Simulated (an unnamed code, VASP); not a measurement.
# Cross-check of CdS (Hawleyite) between VASP and the unnamed code

Aim: how closely do two programs agree when they are given the same cell, functional and k mesh? The cell is taken from a series of runs on this material, whose earlier steps may have relaxed, scaled, displaced or heated it; both programs get it as it stands.

Method: plane waves, with VASP 6.6.1 beside it; PBE0, in the unnamed code.

**1. The starting structure**

Symmetry: F-43m, No. 216, cubic system. Conventional cell: a = 5.833 Å, b = 5.833 Å, c = 5.833 Å, α = 90.00°, β = 90.00°, γ = 90.00°. Cd has 4 S at 2.53 Å nearest. Nearest to S lie 4 Cd at 2.53 Å. Farther neighbours and most contacts between anions are not listed.

**2. The unnamed code: single point, PBE0**

The unnamed code runs on its PAW soft_1 files.

With cell and atoms fixed, the geometry can't cause a difference; cores, projectors, grids and the points listed under the comparison can.

File input.yaml:

```yaml
crystal:
  lattice:
    - [0.0, 2.9165, 2.9165]
    - [2.9165, 0.0, 2.9165]
    - [2.9165, 2.9165, 0.0]
  atoms:
    - { symbol: Cd, position: [0.0, 0.0, 0.0] }
    - { symbol: S, position: [0.25, 0.25, 0.25] }
kpoints:
  mp_grid: { grid: [4, 4, 4] }
  band_path:
    path:
      - [0.0, 0.0, 0.0]
      - [-0.5, -0.5, 0.0]
      - [-0.375, -0.375, 0.25]
      - [-0.375, 0.0, 0.375]
      - [0.0, 0.0, 0.5]
      - [-0.5, -0.25, 0.25]
    npoints: 1
hamiltonian:
  xc: pbe0
  pseudopotentials: { kind: paw, paw: { folder: soft_1 } }
scf:
  occupations: { method: fixed }
  n_extra_bands: 4
output:
  eigenvalues: true
  write_density: true
  write_potential: true
  elf: true
  volumetric_format: npy
```

Command:

```console
dft run input.yaml --threads 3 --pin off --max-ram 92160MiB --backend cuda --events-out ev --progress --plain --runs-dir out --devices 1 --max-vram 13GiB
```

Numbers of over 12 decimals in the logs are rounded to 6 here.

Log:

```text
scf.n_extra_bands = 4 over 13 filled bands (N_el = 26.0): the run solves 17 bands
GPUs: using 1 of 1 available (devices: 1).
Engine: dft, x86_64-unknown-linux-gnu
Pseudopotentials: kind: paw
Pseudopotential: Cd, paw, valence charge 20, recommended cutoff 420 eV (normal), soft_1/Cd.paw
Pseudopotential: S, paw, valence charge 6, recommended cutoff 420 eV (normal), soft_1/S.paw
Functional definition: PBE0
  parameter a = 0.25
  parameter kappa = 0.804
  parameter beta = 0.066725
  exchange = (1 - a)*pbe_x(kappa = kappa, mu = beta*pi^2/3) + a*exact_x
  correlation = pbe_c(beta = beta)
davidson cushion auto → on  (no smearing: the cushion is to keep the highest requested band from converging to the state above it; pin scf.eigensolver.cushion to override)
device memory: the entry about to start is reckoned to put 0.8 GiB on a device that reports 61.0 GiB free (of which the cap on the GPU budget leaves the run 13.0 GiB)
GPU FFT provider: cuFFT
GPU libraries: cuBLAS 13.8.2, cuFFT 12.4.0, cuSOLVER 12.3.4
Crystal: 2 atoms, lattice volume = 49.615 Å³
Basis set: ecut = 420 eV, 941 PW (Γ)
Bands: 17, of which v1, the nominal top of the filled ones, is band 13 counted from 1 (12 counted from 0)
Symmetry: 24 space group operations
Space group: F-43m (ITA 216), of the structure as read, at distance tolerance 3.7e-5 Å
k-points: 8 of 64 (time reversal used)
Non-local potential: Cd, projectors of the file, l = 0: 3, l = 1: 2, l = 2: 2, l = 3: 1
Non-local potential: S, projectors of the file, l = 0: 2, l = 1: 2, l = 2: 1
PAW form: soft (Blöchl's): semilocal exchange-correlation on the pseudo side does not see the compensation charge
PAW frozen core: Cd, regenerated for the run's functional, and the local potential with it (the file was generated under x = pbe(κ = 0.804, μ = 0.219515), c = pbe(β = 0.066725))
PAW frozen core: S, regenerated for the run's functional, and the local potential with it (the file was generated under x = pbe(κ = 0.804, μ = 0.219515), c = pbe(β = 0.066725))
PAW one-centre angular grid: Cd, 590 points (default); XC on 64 Gauss nodes
PAW one-centre angular grid: S, 110 points (default); XC on 64 Gauss nodes
Initial density: superposition of atomic densities (chi_scale 0.1, normalization cell, long waves kept (reshape's long-wave potential 0.00 eV rms))
Initial wavefunctions: pseudopotential atomic-orbital guess
GPU buffer pool allocated for 27000 grid points (all kernels)
GPU transforms: local potential and band sums: pruned to the plane-wave sphere, on 27×27×27
Functional: x = pbe(κ = 0.804, μ = 0.219515), c = pbe(β = 0.066725), warm-up for x = 0.75 pbe(κ = 0.804, μ = 0.219515) + 0.25 exact, c = pbe(β = 0.066725)
SCF iter   1: F=—  HF=-9157.890288 eV  |F-HF|=—  |Δ(HF+E_count)|=         —  Δρ=2.80e-2  dr2=3.59e-1  ethr=1.00e-1  ⟨swp⟩=6.1  Hψ=438  notcnv=0
preconditioner: auto → none  [insulator: Δε(μ)=1.357 eV  Ē_g=12.575 eV  n_scr=14 (ndim 8)  ℏωp=22.4 eV  f_vac=0.063]
SCF iter   2: F=—  HF=-9157.843306 eV  |F-HF|=—  |Δ(HF+E_count)|=   4.70e-2  Δρ=1.27e-2  dr2=4.06e-2  ethr=1.38e-3  ⟨swp⟩=3.6  Hψ=410  notcnv=0
SCF iter   3: F=—  HF=-9157.843333 eV  |F-HF|=—  |Δ(HF+E_count)|=   2.64e-5  Δρ=5.55e-3  dr2=7.99e-3  ethr=1.56e-4  ⟨swp⟩=2.5  Hψ=312  notcnv=0
iter 4 solved again at ethr=3.78e-7 eV; its pass at ethr=3.07e-5 eV (dr2=9.83e-5 eV) is discarded
SCF iter   4: F=-9157.844463 eV  HF=-9157.844531 eV  |F-HF|=6.89e-5  |Δ(HF+E_count)|=   1.20e-3  Δρ=5.84e-4  dr2=1.08e-4  ethr=3.78e-7  ⟨swp⟩=4.1  Hψ=766  notcnv=0
SCF 1 stopped early in 4 iterations: F = -9157.844463 eV  dr2 = 1.08e-4
  greatest PAW one-centre occupation: 1.000 electrons in one spin orbital (limit 2), on the Cd atom at site 0 (counted from 0), in its partial waves of l = 0
device memory: the entry about to start is reckoned to put 1.5 GiB on a device that reports 63.7 GiB free (of which the cap on the GPU budget leaves the run 13.0 GiB)
GPU FFT provider: cuFFT
GPU libraries: cuBLAS 13.8.2, cuFFT 12.4.0, cuSOLVER 12.3.4
Initial density: handed on by an earlier stage of this run
Initial wavefunctions: those handed on with the density
GPU buffer pool allocated for 27000 grid points (all kernels)
GPU transforms: local potential and band sums: pruned to the plane-wave sphere, on 27×27×27
Functional: x = 0.75 pbe(κ = 0.804, μ = 0.219515) + 0.25 exact, c = pbe(β = 0.066725)
Exchange kernel: α = 0.2500, full range, Wigner–Seitz truncation, v(0) = 7489.3262 eV·Å³, q-mesh 4×4×4, nearest image of the exchange supercell L = 16.50 Å, pair-density grid 15×15×15, without the augmentation charges, whose exchange is taken in its separable form by FFT convolution over the k-point mesh (sized by the pseudopotential files, 24×24×24 at the most), smooth part of the exact exchange by density-matrix convolution in up to 1.21 GiB of GPU memory as planned if the GPU has room (build and FFT work areas not counted)
Frozen-core exchange: fock
SCF iter   1: F=—  HF=-9161.766888 eV  |F-HF|=—  |Δ(HF+E_count)|=         —  Δρ=5.94e-3  dr2=1.36e-2  ethr=4.15e-6  ⟨swp⟩=5.9  Hψ=650  notcnv=0
preconditioner: auto → none  [insulator: Δε(μ)=2.797 eV  Ē_g=15.153 eV  n_scr=14 (ndim 8)  ℏωp=22.4 eV  f_vac=0.129]
SCF iter   2: F=—  HF=-9161.763331 eV  |F-HF|=—  |Δ(HF+E_count)|=   3.56e-3  Δρ=1.55e-3  dr2=2.05e-3  ethr=4.15e-6  ⟨swp⟩=4.0  Hψ=480  notcnv=0
SCF iter   3: F=—  HF=-9161.772289 eV  |F-HF|=—  |Δ(HF+E_count)|=   8.96e-3  Δρ=1.47e-3  dr2=8.28e-4  ethr=2.61e-6  ⟨swp⟩=4.0  Hψ=445  notcnv=0
SCF iter   4: F=—  HF=-9161.772104 eV  |F-HF|=—  |Δ(HF+E_count)|=   1.85e-4  Δρ=2.56e-4  dr2=5.22e-5  ethr=2.61e-6  ⟨swp⟩=3.0  Hψ=336  notcnv=0
SCF iter   5: F=-9161.772307 eV  HF=-9161.772311 eV  |F-HF|=4.65e-6  |Δ(HF+E_count)|=   2.07e-4  Δρ=1.61e-4  dr2=9.12e-6  ethr=9.01e-8  ⟨swp⟩=3.8  Hψ=420  notcnv=0
SCF 2 stopped early in 5 iterations: F = -9161.772307 eV  dr2 = 9.12e-6
  greatest PAW one-centre occupation: 1.001 electrons in one spin orbital (limit 2), on the Cd atom at site 0 (counted from 0), in its partial waves of l = 1
hybrid outer 1: dexx = +1.086e-2 eV, tail = 5.06e-5 eV
GPU FFT provider: cuFFT
GPU libraries: cuBLAS 13.8.2, cuFFT 12.4.0, cuSOLVER 12.3.4
GPU buffer pool allocated for 27000 grid points (all kernels)
GPU transforms: local potential and band sums: pruned to the plane-wave sphere, on 27×27×27
Exchange kernel: α = 0.2500, full range, Wigner–Seitz truncation, v(0) = 7489.3262 eV·Å³, q-mesh 4×4×4, nearest image of the exchange supercell L = 16.50 Å, pair-density grid 15×15×15, without the augmentation charges, whose exchange is taken in its separable form by FFT convolution over the k-point mesh (sized by the pseudopotential files, 24×24×24 at the most), smooth part of the exact exchange by density-matrix convolution in up to 1.21 GiB of GPU memory as planned if the GPU has room (build and FFT work areas not counted)
Frozen-core exchange: fock
SCF iter   1: F=—  HF=-9161.772438 eV  |F-HF|=—  |Δ(HF+E_count)|=         —  Δρ=4.19e-5  dr2=4.48e-7  ethr=9.73e-7  ⟨swp⟩=2.6  Hψ=309  notcnv=0
preconditioner: auto → none  [insulator: Δε(μ)=2.852 eV  Ē_g=15.101 eV  n_scr=14 (ndim 8)  ℏωp=22.4 eV  f_vac=0.132]
SCF iter   2: F=-9161.772439 eV  HF=-9161.772439 eV  |F-HF|=1.13e-8  |Δ(HF+E_count)|=   7.55e-7  Δρ=1.44e-5  dr2=4.37e-8  ethr=1.38e-9  ⟨swp⟩=4.0  Hψ=481  notcnv=0
SCF 3 converged in 2 iterations: F = -9161.772439 eV  dr2 = 4.37e-8
hybrid outer 2: dexx = +5.038e-7 eV, tail = 1.24e-7 eV, Δε = 5.98e-3 eV (about 4.10e-4 eV left of the loop's levels)
device memory: the entry about to start is reckoned to put 0.3 GiB on a device that reports 62.4 GiB free (of which the cap on the GPU budget leaves the run 13.0 GiB)
NSCF: frozen V_eff on 6 k-points
hybrid SCF converged: 2 outer / 7 inner (+4 warm-up), last move |dexx| = 5.04e-7 eV, tail = 1.24e-7 eV
Stability not checked: this state was not tested for a lower state beside it, because the functional holds exact exchange (a hybrid, or Hartree-Fock), whose exchange loop this test does not read (fock_operator; see scf.lower_state_search)
Free energy (F): -9161.772439 eV
Frozen-core exchange: fock
Harris-Foulkes:  -9161.772439 eV  (|F-HF|=1.13e-8)
Internal energy: -9161.772439 eV  (E = F + TS)
E sigma→0 (E₀):  -9161.772439 eV
Fermi energy:    5.902348 eV
--- Per-component energies (eV) ---
  E_band       = -580.971446
  E_kinetic    = 547.025868
  E_local      = -4041.813884  (includes V_loc(G=0)·N_el)
  E_nonlocal   = 154.529363
  E_hartree    = 1842.502547
  E_xc         = -189.311406
  E_vxc        = -215.275790  (∫ρ·V_xc dr)
  E_exx        = -110.507145  (= α·E_x^exact, valence–valence)
  E_paw        = -4658.518709  (= ΣΔE_a)
  E_vpaw       = -489.418996  (= ΣTr[D̂ρ^β])
  E_aug_tail   = 0.000346  (compensation charges beyond the density's cutoff)
  E_ewald      = -2704.981299
  E_core_change = -0.698120  (= ΣΔE_core)
  E_smearing   = -0.000000  (= −TS)
  E_closure    = -0.000000  (closes the sum)
  Σ components = -9161.772439   (vs F -9161.772439, Δ=0.00e0)
--- Band table (eV; the first three rows and the last of 8) ---
  k-point 0: bands = [... 9 lower, -2.5516, 5.9023, 5.9023, 5.9023, 8.7544, 14.3347, 14.3347, 14.3347]
  k-point 1: bands = [... 9 lower, -2.5485, 3.2465, 5.4738, 5.4738, 10.4640, 14.0524, 14.8676, 14.8676]
  k-point 2: bands = [... 9 lower, -2.1309, 1.1533, 5.0858, 5.0858, 10.7234, 14.7831, 14.7831, 15.2872]
  k-point 7: bands = [... 9 lower, -1.8595, 1.7383, 3.4769, 3.4972, 13.0287, 13.4231, 15.0638, 15.7171]
```

It took 17 s on 1 × NVIDIA H100 80GB HBM3 (shared by up to 6 runs) with 3 threads of AMD EPYC 7R13 (Zen 3), shared host; peak memory 1 GiB.

In the SCF lines HF is the Harris–Foulkes energy and dr2 the Hartree energy of the density residual, in eV; the loop may stop once dr2 is under the threshold and the program's other checks hold. Hψ counts applications of the Hamiltonian.

**3. VASP: single point, PBE0**

The same cell, functional and mesh now go to VASP, with its own data sets.

Lines of VASP's logs that name or quote its potential files are left out.

The run reads the wave functions of an earlier VASP run, which isn't shown here.

File INCAR:

```
SYSTEM = CdS
PREC = Accurate
ENCUT = 400
EDIFF = 1E-06
NELM = 100
ISMEAR = 0
SIGMA = 0.01
LREAL = .FALSE.
ALGO = Normal
LHFCALC = .TRUE.
AEXX = 0.25
GGA = PE
LASPH = .TRUE.
NBANDS = 15
PRECFOCK = Fast
LORBIT = 11
LWAVE = .FALSE.
LCHARG = .FALSE.
KPAR = 8
ISIF = 2
```

File POSCAR:

```
CdS
1.0
    0.0000000000      2.9165000000      2.9165000000
    2.9165000000      0.0000000000      2.9165000000
    2.9165000000      2.9165000000      0.0000000000
Cd S
1 1
Direct
    0.0000000000      0.0000000000      0.0000000000
    0.2500000000      0.2500000000      0.2500000000
```

File KPOINTS:

```
Automatic mesh
0
Gamma
4 4 4
0 0 0
```

Potentials, in the order of the species: Cd and S (PBE family, release 64).

Command:

```console
mpirun -np 8 vasp_std
```

Log:

```text
[banner, memory and clock lines left out]
running    8 mpi-ranks, on    1 nodes
 distrk:  each k-point on    1 cores,    8 groups
 distr:  one band on    1 cores,    1 groups

 POSCAR found type information on POSCAR CdS
 POSCAR found :  2 types and       2 ions
|                                                                             |
|           W    W    AA    RRRRR   N    N  II  N    N   GGGG   !!!           |
|           W    W   A  A   R    R  NN   N  II  NN   N  G    G  !!!           |
|           W    W  A    A  R    R  N N  N  II  N N  N  G       !!!           |
|           W WW W  AAAAAA  RRRRR   N  N N  II  N  N N  G  GGG   !            |
|           WW  WW  A    A  R   R   N   NN  II  N   NN  G    G                |
|           W    W  A    A  R    R  N    N  II  N    N   GGGG   !!!           |
|                                                                             |
|     For optimal performance we recommend to set                             |
|       NCORE = 2 up to number-of-cores-per-socket                            |
|     NCORE specifies how many cores store one orbital (NPAR=cpu/NCORE).      |
|     This setting can greatly improve the performance of VASP for DFT.       |
|     The default, NCORE=1 might be grossly inefficient on modern             |
|     multi-core architectures or massively parallel machines. Do your        |
|     Unfortunately you need to use the default for GW and RPA                |
|     calculations (for HF NCORE is supported but not extensively tested      |
|     yet).                                                                   |
|                                                                             |

 LDA part: xc-table for (Slater+PW92), standard interpolation
 found WAVECAR, reading the header
 POSCAR, INCAR and KPOINTS ok, starting setup
 FFT: planning ... GRIDC
 FFT: planning ... GRID_SOFT
 FFT: planning ... GRID
 reading WAVECAR
 the WAVECAR file was read successfully
 initial charge from wavefunction
 entering main loop
       N       E                     dE             d eps       ncg     rms          rms(c)
DAV:   1    -0.817174364126E+01   -0.81717E+01   -0.31864E-01   247   0.573E+00    0.162E+00
DAV:   2    -0.817742439198E+01   -0.56808E-02   -0.34844E-02   289   0.237E+00    0.997E-01
DAV:   3    -0.817664407296E+01    0.78032E-03   -0.30942E-03   303   0.694E-01    0.654E-01
DAV:   4    -0.817645818269E+01    0.18589E-03   -0.36278E-04   296   0.193E-01    0.397E-01
DAV:   5    -0.817641355863E+01    0.44624E-04   -0.58638E-05   296   0.627E-02    0.237E-01
DAV:   6    -0.817639985828E+01    0.13700E-04   -0.10531E-05   296   0.264E-02    0.139E-01
DAV:   7    -0.817639364061E+01    0.62177E-05   -0.17610E-06   268   0.119E-02    0.807E-02
DAV:   8    -0.817639114409E+01    0.24965E-05   -0.92901E-07   197   0.789E-03    0.471E-02
DAV:   9    -0.817639022623E+01    0.91786E-06   -0.47233E-07   176   0.547E-03
   1 F= -.81763902E+01 E0= -.81763902E+01  d E =-.332694E-19
```

OUTCAR, selected parts (step 3):

```text
ion  position               nearest neighbor table
   1  0.000  0.000  0.000-   2 2.53   2 2.53   2 2.53   2 2.53
   2  0.250  0.250  0.250-   1 2.53   1 2.53   1 2.53   1 2.53

  LATTYP: Found a face centered cubic cell.
 ALAT       =     5.8330000000

 Subroutine GETGRP returns: Found 24 space group operations
 (whereof 24 operations were pure point group operations)

The static configuration has the point symmetry T_d .

 Found      8 irreducible k-points:

   k-points           NKPTS =      8   k-points in BZ     NKDIM =     64   number of bands    NBANDS=     15

   dimension x,y,z NGX =    28 NGY =   28 NGZ =   28
   dimension x,y,z NGXF=    56 NGYF=   56 NGZF=   56

   ENCUT  =  400.0 eV  29.40 Ry    5.42 a.u.   6.73  6.73  6.73*2*pi/ulx,y,z

   NELECT =      18.0000    total number of electrons

 k-points in reciprocal lattice and weights: Automatic mesh
   0.00000000  0.00000000  0.00000000       0.016
   0.25000000  0.00000000  0.00000000       0.125
   0.50000000  0.00000000  0.00000000       0.062
   0.25000000  0.25000000  0.00000000       0.094
   0.50000000  0.25000000  0.00000000       0.375
  -0.25000000  0.25000000  0.00000000       0.188
   0.50000000  0.50000000  0.00000000       0.047
  -0.25000000  0.50000000  0.25000000       0.094

  exchange ACFDT corr.  =         0.00000000  see jH, gK, PRB 81, 115126

 average (electrostatic) potential at core
       1 -32.4261       2 -85.0879

 E-fermi :   0.3428

 k-point     1 :       0.0000    0.0000    0.0000
  band No.  band energies     occupation
    ...
      5      -8.1224      2.00000
      6      -8.1224      2.00000
      7       0.2823      2.00000
      8       0.2823      2.00000
      9       0.2823      2.00000
     10       3.1777      0.00000
     11       8.7441      0.00000
     12       8.7441      0.00000
     13       8.7441      0.00000
     14      13.8233      0.00000
    ...

 k-point     2 :       0.2500    0.0000    0.0000
  band No.  band energies     occupation
    ...
      5      -8.1195      2.00000
      6      -8.1195      2.00000
      7      -2.3698      2.00000
      8      -0.1453      2.00000
      9      -0.1453      2.00000
     10       4.8797      0.00000
     11       8.4783      0.00000
     12       9.2783      0.00000
     13       9.2783      0.00000
     14      12.9214      0.00000
    ...

 k-point     3 :       0.5000    0.0000    0.0000
  band No.  band energies     occupation
    ...
      5      -8.0881      2.00000
      6      -7.7063      2.00000
      7      -4.4598      2.00000
      8      -0.5303      2.00000
      9      -0.5303      2.00000
     10       5.1333      0.00000
     11       9.1898      0.00000
     12       9.1898      0.00000
     13       9.7077      0.00000
     14      13.3438      0.00000
    ...

  Total        0.4449084      0.4449084      0.4449084      0.0000000      0.0000000      0.0000000
  in kB       14.3669715     14.3669715     14.3669715      0.0000000      0.0000000      0.0000000
  external PRESSURE =      14.3669715 kB  Pullay stress =       0.0000000 kB

  energy-cutoff  :      400.00
  volume of cell :       49.62
      direct lattice vectors                 reciprocal lattice vectors
     0.000000000  2.916500000  2.916500000    -0.171438368  0.171438368  0.171438368
     2.916500000  0.000000000  2.916500000     0.171438368 -0.171438368  0.171438368
     2.916500000  2.916500000  0.000000000     0.171438368  0.171438368 -0.171438368

 POSITION                                       TOTAL-FORCE (eV/Angst)
 -----------------------------------------------------------------------------------
      0.00000      0.00000      0.00000         0.000000      0.000000      0.000000
      1.45825      1.45825      1.45825        -0.000000     -0.000000     -0.000000
 -----------------------------------------------------------------------------------
    total drift:                                0.000089      0.000122      0.000067

  FREE ENERGIE OF THE ION-ELECTRON SYSTEM (eV)
  ---------------------------------------------------
  free  energy   TOTEN  =        -8.1763902262 eV

  energy  without entropy=       -8.1763902262  energy(sigma->0) =       -8.17639023

 total charge
# of ion       s       p       d       tot
------------------------------------------
    1        0.398   0.326   9.603  10.327
    2        1.309   2.439   0.000   3.748
--------------------------------------------------
tot          1.707   2.764   9.603  14.075

[... 3 further parts left out ...]
```

The k-mesh is coarse for unscreened exact exchange, which converges slowly with it.

**4. Differences**

Known differences besides the potentials themselves: exact exchange at q = 0 is treated differently, which shows on coarse meshes; VASP keeps PBE cores, the unnamed code makes them for the functional; fixed occupations in the unnamed code, narrow Gaussian smearing in VASP; the data sets hold 26 valence electrons in the unnamed code (on its PAW soft_1 files) and 18 in VASP; the cutoff is 420 eV in the unnamed code and 400 eV in VASP; VASP takes a coarser grid for exact exchange (PRECFOCK = Fast). Total energies have different zeros and are not compared.

Compared:

```
              quantity  unnamed  VASP  difference
gap on the k mesh (eV)   2.852  2.895      -0.043
```

A gap on the mesh is an upper bound, since the band edges may lie between its points.

**5. Results**

| Quantity | Value |
| --- | --- |
| difference in gap on the k mesh (single point, PBE0) | -0.043 eV |

The difference in gap on the k mesh is -0.043 eV (single point, PBE0), within the 0.08 eV picked in this series as the mark of a large difference. The data sets hold unlike numbers of valence electrons (26 in the unnamed code and 18 in VASP), so part of the differences may come from the potentials. Such differences can come from data sets, numerical settings and the points named under the comparisons, not from the functional's error against experiment.

[Lines on the potential files, build, host, timing and source positions are cut from VASP's logs without a mark.]

[Logs are printed without paths, hosts, clocks, repeated set-up lines and the standing remarks that a program may print on its own settings, such as how far it seeks lower states.]

[Hosts, paths, dates, database ids (printed as entryN), source tags and the programs' standing remarks are cut or masked in the printed files.]

[VASP runs that did not converge can be left out without a line of their own.]
